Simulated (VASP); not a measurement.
# Gap, carriers and strain in K2Se (Fm-3m), part 5 of 8

The runs below take K2Se at its given cell and follow the band edges through several levels. The start is a cell from a database of measured crystal structures.

VASP 6.6.1, plane waves and PAW; the level of theory is named at each step.

So far, least gap on mesh and path (eV): step 3 (bands on a dense mesh, LDA) 1.90; step 5 (bands with spin-orbit coupling, LDA, spin-orbit coupling) 1.81.

**7. Dielectric tensor, Born charges and zone-centre modes (continued)**

Level of this step: LDA; plane waves and PAW (K_sv, Se) (VASP).

From OUTCAR (step 7):

```text
   k-points           NKPTS =     47   k-points in BZ     NKDIM =     47   number of bands    NBANDS=     18

   NELECT =      24.0000    total number of electrons

  Total       -1.0124333     -1.0124333     -1.0124333      0.0000000     -0.0000000     -0.0000000
  in kB      -14.3460421    -14.3460421    -14.3460421      0.0000000     -0.0000000     -0.0000000
  external PRESSURE =     -14.3460421 kB  Pullay stress =       0.0000000 kB

 POSITION                                       TOTAL-FORCE (eV/Angst)
 -----------------------------------------------------------------------------------
      1.91900      1.91900      1.91900         0.000000      0.000000      0.000000
      5.75700      5.75700      5.75700        -0.000000     -0.000000     -0.000000
      0.00000      0.00000      0.00000        -0.000000     -0.000000      0.000000
 -----------------------------------------------------------------------------------
    total drift:                                0.000000      0.000000      0.000000

 MACROSCOPIC STATIC DIELECTRIC TENSOR (including local field effects in DFT)
 ------------------------------------------------------
           3.418083    -0.000000     0.000000
           0.000000     3.418083     0.000000
          -0.000000    -0.000000     3.418083
 ------------------------------------------------------

 PIEZOELECTRIC TENSOR (including local field effects)  for field in x, y, z        (C/m^2)
          XX          YY          ZZ          XY          YZ          ZX
  --------------------------------------------------------------------------------
  x     0.00000     0.00000     0.00000     0.00000     0.00000     0.00000
  y     0.00000     0.00000     0.00000     0.00000     0.00000     0.00000
  z     0.00000     0.00000     0.00000     0.00000     0.00000     0.00000

 BORN EFFECTIVE CHARGES (including local field effects) (in |e|, cummulative output)
 ---------------------------------------------------------------------------------
 ion    1
    1     0.95482     0.00000     0.00000
    2     0.00000     0.95482     0.00000
    3     0.00000     0.00000     0.95482
 ion    2
    1     0.95482     0.00000     0.00000
    2     0.00000     0.95482     0.00000
    3     0.00000     0.00000     0.95482
 ion    3
    1    -1.90964    -0.00000    -0.00000
    2    -0.00000    -1.90964    -0.00000
    3     0.00000     0.00000    -1.90964

 Eigenvectors and eigenvalues of the dynamical matrix
 ----------------------------------------------------

   1 f  =    3.398441 THz    21.353037 2PiTHz  113.359804 cm-1    14.054818 meV
             X         Y         Z           dx          dy          dz
      1.919000  1.919000  1.919000    -0.042938    0.526759    0.469767
      5.757000  5.757000  5.757000     0.042938   -0.526759   -0.469767
      0.000000  0.000000  0.000000    -0.000000    0.000000    0.000000

   2 f  =    3.398441 THz    21.353037 2PiTHz  113.359804 cm-1    14.054818 meV
             X         Y         Z           dx          dy          dz
      1.919000  1.919000  1.919000     0.705802    0.032046    0.028579
      5.757000  5.757000  5.757000    -0.705802   -0.032046   -0.028579
      0.000000  0.000000  0.000000    -0.000000   -0.000000    0.000000

   3 f  =    3.398441 THz    21.353037 2PiTHz  113.359804 cm-1    14.054818 meV
             X         Y         Z           dx          dy          dz
      1.919000  1.919000  1.919000    -0.000000   -0.470635    0.527733
      5.757000  5.757000  5.757000     0.000000    0.470635   -0.527733
      0.000000  0.000000  0.000000    -0.000000    0.000000    0.000000

   4 f  =    3.366201 THz    21.150467 2PiTHz  112.284389 cm-1    13.921484 meV
             X         Y         Z           dx          dy          dz
      1.919000  1.919000  1.919000     0.168672    0.472337    0.000000
      5.757000  5.757000  5.757000     0.168672    0.472337   -0.000000
      0.000000  0.000000  0.000000    -0.237062   -0.663850    0.000000

   5 f  =    3.366201 THz    21.150467 2PiTHz  112.284389 cm-1    13.921484 meV
             X         Y         Z           dx          dy          dz
      1.919000  1.919000  1.919000    -0.000000    0.000000   -0.501550
      5.757000  5.757000  5.757000    -0.000000    0.000000   -0.501550
      0.000000  0.000000  0.000000    -0.000000   -0.000000    0.704908

   6 f  =    3.366201 THz    21.150467 2PiTHz  112.284389 cm-1    13.921484 meV
             X         Y         Z           dx          dy          dz
      1.919000  1.919000  1.919000     0.472337   -0.168672   -0.000000
      5.757000  5.757000  5.757000     0.472337   -0.168672    0.000000
      0.000000  0.000000  0.000000    -0.663850    0.237062    0.000000

   7 f/i=    0.002267 THz     0.014246 2PiTHz    0.075628 cm-1     0.009377 meV
             X         Y         Z           dx          dy          dz
      1.919000  1.919000  1.919000    -0.079477    0.436068   -0.227983
      5.757000  5.757000  5.757000    -0.079477    0.436068   -0.227983
      0.000000  0.000000  0.000000    -0.113097    0.620534   -0.324424

   8 f/i=    0.002267 THz     0.014246 2PiTHz    0.075628 cm-1     0.009377 meV
             X         Y         Z           dx          dy          dz
      1.919000  1.919000  1.919000     0.490296    0.089760    0.000765
      5.757000  5.757000  5.757000     0.490296    0.089760    0.000765
      0.000000  0.000000  0.000000     0.697702    0.127731    0.001088

   9 f/i=    0.002267 THz     0.014246 2PiTHz    0.075628 cm-1     0.009377 meV
             X         Y         Z           dx          dy          dz
      1.919000  1.919000  1.919000    -0.041724    0.224133    0.443251
      5.757000  5.757000  5.757000    -0.041724    0.224133    0.443251
      0.000000  0.000000  0.000000    -0.059374    0.318947    0.630755

 MACROSCOPIC STATIC DIELECTRIC TENSOR IONIC CONTRIBUTION
 ------------------------------------------------------
           3.205388     0.000000     0.000000
          -0.000000     3.205388    -0.000000
           0.000000    -0.000000     3.205388
 ------------------------------------------------------

 ELASTIC MODULI CONTR FROM IONIC RELAXATION (kBar)
 Direction    XX          YY          ZZ          XY          YZ          ZX
 --------------------------------------------------------------------------------
 XX           0.0000      0.0000      0.0000      0.0000      0.0000      0.0000
 YY           0.0000      0.0000      0.0000      0.0000      0.0000      0.0000
 ZZ           0.0000      0.0000      0.0000      0.0000      0.0000      0.0000
 XY           0.0000      0.0000      0.0000    -13.3023     -0.0000      0.0000
 YZ           0.0000      0.0000      0.0000     -0.0000    -13.3023     -0.0000
 ZX           0.0000      0.0000      0.0000      0.0000     -0.0000    -13.3023
 --------------------------------------------------------------------------------

 PIEZOELECTRIC TENSOR IONIC CONTR  for field in x, y, z        (C/m^2)
          XX          YY          ZZ          XY          YZ          ZX
  --------------------------------------------------------------------------------
  x     0.00000     0.00000     0.00000     0.00000     0.00000    -0.00000
  y     0.00000     0.00000     0.00000     0.00000    -0.00000     0.00000
  z     0.00000     0.00000     0.00000     0.00000    -0.00000     0.00000

[... 7 parts as in an earlier step ...]

[... 3 further parts left out ...]
```

Energies printed during the response cycles are not total energies of the cell.

This step gave:

| Quantity | Value |
| --- | --- |
| bands | 18 |
| irreducible k-points | 47 |
| pressure of the cell | -1.435 GPa |
| largest force of the cell | 0 eV/Å |
| Fermi energy | -0.7779 eV |

Electronic dielectric tensor with local fields:

```
3.42 0.00 0.00
0.00 3.42 0.00
0.00 0.00 3.42
```

Ionic part of the static dielectric tensor:

```
3.21 0.00 0.00
0.00 3.21 0.00
0.00 0.00 3.21
```

Born effective charge (e), principal values of the symmetric part by kind of site:

```
atom  atoms with these values    low  middle   high   mean
  K1                        2   0.95    0.95   0.95   0.95
 Se3                        1  -1.91   -1.91  -1.91  -1.91
```

In full for Se3:

```
-1.91  0.00  0.00
 0.00 -1.91  0.00
 0.00  0.00 -1.91
```

Infrared lines, with heights relative to the strongest:

```
position (cm⁻¹)  lines merged  squared mode dipole, relative
            112             3                            100
            113             3                            0.0
```

Transverse limit, no LO-TO splitting. The modes at Γ (shares of kinetic energy by element, %):

```
mode  frequency (cm⁻¹)  symmetry      IR  K %  Se %
   1              -0.1  acoustic  3.8e-8   50    50
   2              -0.1  acoustic  3.8e-8   50    50
   3              -0.1  acoustic  3.8e-8   50    50
   4             112.3       T1u   0.093   50    50
   5             112.3       T1u   0.093   50    50
   6             112.3       T1u   0.093   50    50
   7             113.4       T2g       0  100     0
   8             113.4       T2g       0  100     0
   9             113.4       T2g       0  100     0
```

Displacements in mode 6 (112.3 cm⁻¹), the largest set to 1:
```
K1   0.36  1.00  0.00
K2   0.36  1.00  0.00
Se3 -0.35 -0.99  0.00
```

Displacements in mode 9 (113.4 cm⁻¹), the largest set to 1:
```
K1  -0.08  1.00  0.89
K2   0.08 -1.00 -0.89
Se3  0.00  0.00  0.00
```

**8. Bands on the mesh of the strain series**

The unstrained gap is taken on the mesh of the strained cells, so that mesh errors cancel.

Contents of INCAR:

```
SYSTEM = K2Se
PREC = Accurate
ENCUT = 400
EDIFF = 1E-06
NELM = 100
ISMEAR = 0
SIGMA = 0.02
LREAL = .FALSE.
ALGO = Normal
GGA = CA
NBANDS = 25
LORBIT = 11
LWAVE = .FALSE.
LCHARG = .FALSE.
KPAR = 4
ISIF = 2
```

Contents of POSCAR:

```
K2Se
1.0
    0.0000000000      3.8380000000      3.8380000000
    3.8380000000      0.0000000000      3.8380000000
    3.8380000000      3.8380000000      0.0000000000
K Se
2 1
Direct
    0.2500000000      0.2500000000      0.2500000000
    0.7500000000      0.7500000000      0.7500000000
    0.0000000000      0.0000000000      0.0000000000
```

Contents of KPOINTS:

```
Automatic mesh
0
Gamma
6 6 6
0 0 0
```

Contents of KPOINTS_OPT:

```
Line mode
16
Line-mode
Reciprocal
  0.00000000   0.00000000   0.00000000 GAMMA
  0.50000000   0.00000000   0.50000000 X

  0.50000000   0.00000000   0.50000000 X
  0.50000000   0.25000000   0.75000000 W

  0.50000000   0.25000000   0.75000000 W
  0.37500000   0.37500000   0.75000000 K

  0.37500000   0.37500000   0.75000000 K
  0.00000000   0.00000000   0.00000000 GAMMA

  0.00000000   0.00000000   0.00000000 GAMMA
  0.50000000   0.50000000   0.50000000 L

  0.50000000   0.50000000   0.50000000 L
  0.62500000   0.25000000   0.62500000 U

  0.62500000   0.25000000   0.62500000 U
  0.50000000   0.25000000   0.75000000 W

  0.50000000   0.25000000   0.75000000 W
  0.50000000   0.50000000   0.50000000 L

  0.50000000   0.50000000   0.50000000 L
  0.37500000   0.37500000   0.75000000 K

  0.62500000   0.25000000   0.62500000 U
  0.50000000   0.00000000   0.50000000 X
```

PAW data sets: K_sv and Se (LDA family, release 64).

Command:

```console
> mpirun -np 4 vasp_std
```

Output:

```text
[... set-up lines as in an earlier step ...]
 entering main loop
       N       E                     dE             d eps       ncg     rms          rms(c)
DAV:   1     0.135288252276E+03    0.13529E+03   -0.90288E+03   800   0.673E+02
DAV:   2    -0.114444567999E+00   -0.13540E+03   -0.12972E+03   947   0.236E+02
DAV:   3    -0.106540246836E+02   -0.10540E+02   -0.10482E+02  1448   0.449E+01
DAV:   4    -0.109200471156E+02   -0.26602E+00   -0.26578E+00  1127   0.680E+00
DAV:   5    -0.109265830826E+02   -0.65360E-02   -0.65352E-02  1256   0.809E-01    0.504E+00
DAV:   6    -0.997218264118E+01    0.95440E+00   -0.14942E+00  1120   0.438E+00    0.426E+00
DAV:   7    -0.986971897948E+01    0.10246E+00   -0.60113E-01  1054   0.209E+00    0.266E+00
DAV:   8    -0.987200224320E+01   -0.22833E-02   -0.15889E-01   937   0.132E+00    0.686E-01
DAV:   9    -0.986002882759E+01    0.11973E-01   -0.56359E-02   955   0.628E-01    0.224E-01
DAV:  10    -0.986185791134E+01   -0.18291E-02   -0.75798E-03   951   0.290E-01    0.118E-01
DAV:  11    -0.986117002038E+01    0.68789E-03   -0.31928E-03  1004   0.153E-01    0.547E-02
DAV:  12    -0.986119939285E+01   -0.29372E-04   -0.30405E-04  1040   0.508E-02    0.404E-02
DAV:  13    -0.986120864282E+01   -0.92500E-05   -0.57577E-05   968   0.188E-02    0.787E-03
DAV:  14    -0.986120710099E+01    0.15418E-05   -0.10536E-05   990   0.915E-03    0.372E-03
DAV:  15    -0.986120717863E+01   -0.77643E-07   -0.63875E-07   696   0.254E-03
   1 F= -.98612072E+01 E0= -.98612072E+01  d E =-.122388E-41
 Start KPOINTS_OPT (optional k-point list driver)
k-point batch [1-16\160]
       N       E                     dE             ncg
DAV:   1    -0.270473854843E+04   -0.73653E+04      800
DAV:   2    -0.479503141819E+04   -0.20903E+04      949
DAV:   3    -0.495335244972E+04   -0.15832E+03     1495
DAV:   4    -0.495789891484E+04   -0.45465E+01     1102
DAV:   5    -0.495806087081E+04   -0.16196E+00     1318
DAV:   6    -0.495806182897E+04   -0.95816E-03     1055
DAV:   7    -0.495806184709E+04   -0.18122E-04     1367
DAV:   8    -0.495806184745E+04   -0.36515E-06      912
[...]
k-point batch [145-160\160]
       N       E                     dE             ncg
DAV:   1    -0.264712887931E+04   -0.11815E+05      800
DAV:   2    -0.478925155720E+04   -0.21421E+04      936
DAV:   3    -0.495571593338E+04   -0.16646E+03     1424
DAV:   4    -0.496160468600E+04   -0.58888E+01     1208
DAV:   5    -0.496172903853E+04   -0.12435E+00     1254
DAV:   6    -0.496173117785E+04   -0.21393E-02     1200
DAV:   7    -0.496173119929E+04   -0.21437E-04     1253
DAV:   8    -0.496173119978E+04   -0.48825E-06     1024
```

It took 74 s on 4 MPI ranks of AMD EPYC 7R43, shared host; peak memory 0.7 GiB; 4.9 min of CPU time.

OUTCAR, selected parts (step 8):

```text
   k-points           NKPTS =     16   k-points in BZ     NKDIM =     16   number of bands    NBANDS=     25

   NELECT =      24.0000    total number of electrons

 E-fermi :  -0.6808

 k-point     1 :       0.0000    0.0000    0.0000
  band No.  band energies     occupation
    ...
      8     -13.4366      2.00000
      9     -10.9298      2.00000
     10      -1.0102      2.00000
     11      -1.0102      2.00000
     12      -1.0102      2.00000
     13       1.0355      0.00000
     14       4.2792      0.00000
     15       4.2792      0.00000
     16       6.2927      0.00000
     17       6.2927      0.00000
    ...

  Total       -1.0132061     -1.0132061     -1.0132061     -0.0000000     -0.0000000      0.0000000
  in kB      -14.3569929    -14.3569929    -14.3569929     -0.0000000     -0.0000000      0.0000000
  external PRESSURE =     -14.3569929 kB  Pullay stress =       0.0000000 kB

 POSITION                                       TOTAL-FORCE (eV/Angst)
 -----------------------------------------------------------------------------------
      1.91900      1.91900      1.91900        -0.000000     -0.000000     -0.000000
      5.75700      5.75700      5.75700         0.000000      0.000000      0.000000
      0.00000      0.00000      0.00000         0.000000     -0.000000      0.000000
 -----------------------------------------------------------------------------------
    total drift:                                0.000000      0.000000      0.000000

  FREE ENERGIE OF THE ION-ELECTRON SYSTEM (eV)
  ---------------------------------------------------
  free  energy   TOTEN  =        -9.8612071786 eV

  energy  without entropy=       -9.8612071786  energy(sigma->0) =       -9.86120718

[... 8 parts as in an earlier step ...]

[... 8 further parts left out ...]
```

This step gave:

```
SCF cycles                        : 15
bands                             : 25
irreducible k-points              : 16
free energy (TOTEN)               : -9.861 eV
Fermi energy                      : -0.6808 eV
pressure                          : -1.436 GPa
least gap on mesh and path        : 1.904 eV
least direct gap on mesh and path : 2.046 eV
```

The electronic bands at the labelled points (eV, zero at the valence-band top; v1 is the highest filled band, c1 the lowest empty one):

```
          point     v3     v2     v1    c1    c2    c3    c4
              Γ  -0.14  -0.14  -0.14  1.90  5.15  5.15  7.16
0.47 of the way  -0.58  -0.08  -0.08  3.18  4.64  5.52  5.97
              X  -0.81   0.00   0.00  3.19  4.74  6.20  6.33
0.47 of the way  -0.71  -0.11  -0.01  3.29  4.88  5.95  6.39
              W  -0.42  -0.42  -0.02  3.43  5.33  5.33  6.14
0.47 of the way  -0.55  -0.30  -0.02  3.43  5.08  5.63  6.17
              K  -0.60  -0.24   0.00  3.44  4.94  5.93  6.21
0.47 of the way  -0.56  -0.15  -0.06  3.52  4.91  5.20  6.19
              Γ  -0.14  -0.14  -0.14  1.90  5.15  5.15  7.16
0.47 of the way  -0.50  -0.09  -0.09  2.90  5.19  5.19  6.12
              L  -0.70  -0.03  -0.03  4.28  4.51  5.36  5.36
0.53 of the way  -0.59  -0.22  -0.02  3.89  4.76  5.60  5.63
              U  -0.60  -0.24   0.00  3.44  4.94  5.93  6.21
0.47 of the way  -0.56  -0.29  -0.01  3.44  5.05  5.68  6.18
              W  -0.42  -0.42  -0.02  3.43  5.33  5.33  6.14
0.47 of the way  -0.56  -0.26  -0.02  3.78  4.90  5.53  5.72
              L  -0.70  -0.03  -0.03  4.28  4.51  5.36  5.36
0.47 of the way  -0.61  -0.18  -0.02  3.98  4.67  5.57  5.59
              K  -0.60  -0.24   0.00  3.44  4.94  5.93  6.21
      jump to U  -0.60  -0.24   0.00  3.44  4.94  5.93  6.21
0.47 of the way  -0.74  -0.08   0.00  3.26  4.82  6.16  6.23
              X  -0.81   0.00   0.00  3.19  4.74  6.20  6.33
```

Of the projections kept (K, Se), the largest for each band there; the rest of the weight can lie on other orbitals:

```
point       v3       v2       v1      c1       c2      c3       c4
    Γ  Se 0.93  Se 0.93  Se 0.93  K 0.51   K 0.94  K 0.94   K 0.71
    X  Se 0.90  Se 0.92  Se 0.92  K 0.91   K 0.91  K 1.00  Se 0.65
    W  Se 0.91  Se 0.91  Se 0.91  K 0.79   K 0.70  K 0.70   K 0.86
    K  Se 0.90  Se 0.90  Se 0.92  K 0.79   K 0.76  K 0.50   K 0.90
    Γ  Se 0.93  Se 0.93  Se 0.93  K 0.51   K 0.94  K 0.94   K 0.71
    L  Se 0.88  Se 0.93  Se 0.93  K 0.68  Se 0.61  K 0.91   K 0.91
```

The value for the least gap on mesh and path stays at 1.90 eV, as in step 3 (changed since: k-mesh 6×6×6 and points per path segment 16).

(Part 5 of 8 ends here.)

[Lines on the potential files, build, host, timing and source positions are cut from VASP's logs without a mark.]

[Logs are printed without paths, hosts, clocks, repeated set-up lines and the standing remarks that a program may print on its own settings, such as how far it seeks lower states.]

[Hosts, paths, dates, database ids (printed as entryN), source tags and the programs' standing remarks are cut or masked in the printed files.]

[In band tables of VASP the shares of atoms and orbitals are scaled to a sum of 1 inside the atoms' spheres.]

[Gaps and slopes under strain along one axis are those of the sampled path and mesh points; where strain splits equal valleys, another of them can be the edge.]
